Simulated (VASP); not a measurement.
VASP 6.6.1 run: CuCl

INCAR

```
IBRION = -1
NBANDS = 16
LWAVE = .FALSE.
NELECT = 24
ISIF = 2
LREAL = .FALSE.
LASPH = .TRUE.
NELM = 57
ISMEAR = -1
GGA = PE
ENCUT = 520
NSW = 0
PREC = Accurate
SIGMA = 0.02
EDIFF = 1E-7
LCHARG = .FALSE.
```

KPOINTS

```
KPOINTS created by Atomic Simulation Environment
0
Gamma
8 8 8
0 0 0
```

POSCAR

```
Cu Cl
 1.0000000000000000
     1.8942213142540580    1.0936291856893072    3.0929553592267132
    -1.8942213142540580    1.0936291856893072    3.0929553592267132
    -0.0000000000000000   -2.1872583713786140    3.0929553592267132
 Cu  Cl
   1   1
Cartesian
 -0.0000000000000000  0.0000000000000004  9.1998856453882798
  0.0000000000000000  0.0000000000000001  2.2409562283913314
```

The recommended PBE PAW datasets give the neutral cell 18 valence electrons.

Command

```
mpirun -np 1 vasp_std
```

OSZICAR

```
N       E                     dE             d eps       ncg     rms          rms(c)
DAV:   1     0.228628265282E+03    0.22863E+03   -0.12268E+04  2088   0.202E+03
DAV:   2     0.650752232063E+02   -0.16355E+03   -0.16041E+03  2240   0.376E+02
DAV:   3     0.511047621022E+02   -0.13970E+02   -0.13832E+02  2736   0.106E+02
DAV:   4     0.508148746482E+02   -0.28989E+00   -0.28938E+00  2480   0.150E+01
DAV:   5     0.508058391789E+02   -0.90355E-02   -0.90313E-02  3000   0.291E+00    0.525E+01
DAV:   6     0.437213958366E+02   -0.70844E+01   -0.18136E+01  2984   0.543E+01    0.275E+01
DAV:   7     0.437191456478E+02   -0.22502E-02   -0.81855E+00  2184   0.990E+01    0.710E+00
DAV:   8     0.441639513937E+02    0.44481E+00   -0.21166E+00  2176   0.540E+01    0.110E+00
DAV:   9     0.441580867587E+02   -0.58646E-02   -0.12957E-01  3288   0.503E+00    0.106E+00
DAV:  10     0.441608595225E+02    0.27728E-02   -0.28221E-02  2624   0.611E+00    0.295E-01
DAV:  11     0.441616882575E+02    0.82873E-03   -0.51687E-03  2376   0.207E+00    0.362E-01
DAV:  12     0.441617141055E+02    0.25848E-04   -0.23008E-04  3456   0.302E-01    0.111E-01
DAV:  13     0.441617282884E+02    0.14183E-04   -0.86997E-05  3248   0.199E-01    0.378E-02
DAV:  14     0.441617294924E+02    0.12040E-05   -0.17676E-05  3408   0.341E-02    0.745E-02
DAV:  15     0.441617298530E+02    0.36059E-06   -0.36847E-06  2744   0.659E-02    0.182E-02
DAV:  16     0.441617298685E+02    0.15450E-07   -0.15038E-06  3224   0.929E-03    0.370E-03
DAV:  17     0.441617297662E+02   -0.10225E-06   -0.74504E-08  1600   0.257E-03    0.223E-03
DAV:  18     0.441617297399E+02   -0.26284E-07   -0.60355E-08  1232   0.365E-03
   1 F= 0.44161730E+02 E0= 0.44162643E+02  d E =-.182692E-02
```

Standard output (part)

```
POSCAR found type information on POSCAR CuCl
 POSCAR found :  2 types and       2 ions
 LDA part: xc-table for (Slater+PW92), standard interpolation
 POSCAR, INCAR and KPOINTS ok, starting setup
 WAVECAR not read
 entering main loop
 the old and the new charge density differ
    0.525E+01
```

From OUTCAR

```
k-points           NKPTS =     65   k-points in BZ     NKDIM =     65   number of bands    NBANDS=     16

   NELECT =      24.0000    total number of electrons

   dimension x,y,z NGX =    28 NGY =   28 NGZ =   28
   dimension x,y,z NGXF=    56 NGYF=   56 NGZF=   56

  energy-cutoff  :      520.00
  volume of cell :       38.44
      direct lattice vectors                 reciprocal lattice vectors
     1.894221314  1.093629186  3.092955359     0.263960708  0.152397786  0.107771789
    -1.894221314  1.093629186  3.092955359    -0.263960708  0.152397786  0.107771789
     0.000000000 -2.187258371  3.092955359     0.000000000 -0.304795572  0.107771789

 k-points in reciprocal lattice and weights: KPOINTS created by Atomic Simulation Env
   0.00000000  0.00000000  0.00000000       0.002
   0.12500000  0.00000000 -0.00000000       0.012
   0.25000000  0.00000000 -0.00000000       0.012
   0.37500000  0.00000000 -0.00000000       0.012
   0.50000000  0.00000000 -0.00000000       0.006
   0.12500000  0.12500000 -0.00000000       0.012
   0.25000000  0.12500000 -0.00000000       0.023
   0.37500000  0.12500000 -0.00000000       0.023
   ...

 E-fermi :   9.7086

 k-point     1 :       0.0000    0.0000    0.0000
  band No.  band energies     occupation
      1     -13.6102      2.00000
      2      -1.5176      2.00000
      3      -1.5176      2.00000
      4      -1.5169      2.00000
      5       2.2332      2.00000
      6       2.2332      2.00000
      7       2.3386      2.00000
      8       4.0391      2.00000
      9       4.0394      2.00000
     10       4.0394      2.00000
     11       8.9367      2.00000
     12       8.9367      2.00000
     13       8.9384      2.00000
     14      13.8943      0.00000
     15      14.4300      0.00000
     16      14.4300      0.00000

 k-point     2 :       0.1250    0.0000   -0.0000
  band No.  band energies     occupation
      1     -13.5236      2.00000
      2      -2.0361      2.00000
      3      -1.5167      2.00000
      4      -1.5161      2.00000
      5       2.2111      2.00000
      6       2.2112      2.00000
      7       2.8416      2.00000
      8       3.9155      2.00000
      9       3.9425      2.00000
     10       3.9426      2.00000
     11       8.5122      2.00000
     12       9.1767      2.00000
     13       9.1779      2.00000
     14      13.4844      0.00000
     15      13.4848      0.00000
     16      14.0875      0.00000

 k-point     3 :       0.2500    0.0000   -0.0000
  band No.  band energies     occupation
      1     -13.3025      2.00000
      2      -2.9869      2.00000
      3      -1.5188      2.00000
      4      -1.5183      2.00000
      5       2.1990      2.00000
      6       2.1992      2.00000
      7       2.9378      2.00000
      8       3.6977      2.00000
      9       3.6979      2.00000
     10       4.3430      2.00000
     11       8.1496      2.00000
     12       9.5086      1.99991
     13       9.5091      1.99991
     14      13.1935      0.00000
     15      13.1946      0.00000
     16      13.3182      0.00000

 ...

  Total       73.9314452     73.9314452     73.9298297      0.0000000      0.0000000      0.0000000
  in kB     3081.1586805   3081.1586805   3081.0913518      0.0000000      0.0000000      0.0000000
  external PRESSURE =    3081.1362376 kB  Pullay stress =       0.0000000 kB

 POSITION                                       TOTAL-FORCE (eV/Angst)
 -----------------------------------------------------------------------------------
      0.00000      0.00000      9.19989         0.000000     -0.000000     -0.000813
      0.00000      0.00000      2.24096         0.000000      0.000000      0.000813
 -----------------------------------------------------------------------------------
    total drift:                               -0.000000      0.000000      0.000049

  FREE ENERGIE OF THE ION-ELECTRON SYSTEM (eV)
  ---------------------------------------------------
  free  energy   TOTEN  =        44.1617297399 eV

  energy  without entropy=       44.1635566586  energy(sigma->0) =       44.16264320
```

It converged. Results: pressure 308.1 GPa.

These settings aren't sound, so the numbers aren't properties of the crystal.

The fault: wrong number of electrons.

On sound settings PBE gives a gap of 0.60 eV on its mesh and a pressure of 2.1 GPa for the intended cell.

The run took about 36 s on one core of a shared host (Intel Xeon Platinum 8488C) and held 0.18 GiB at most.
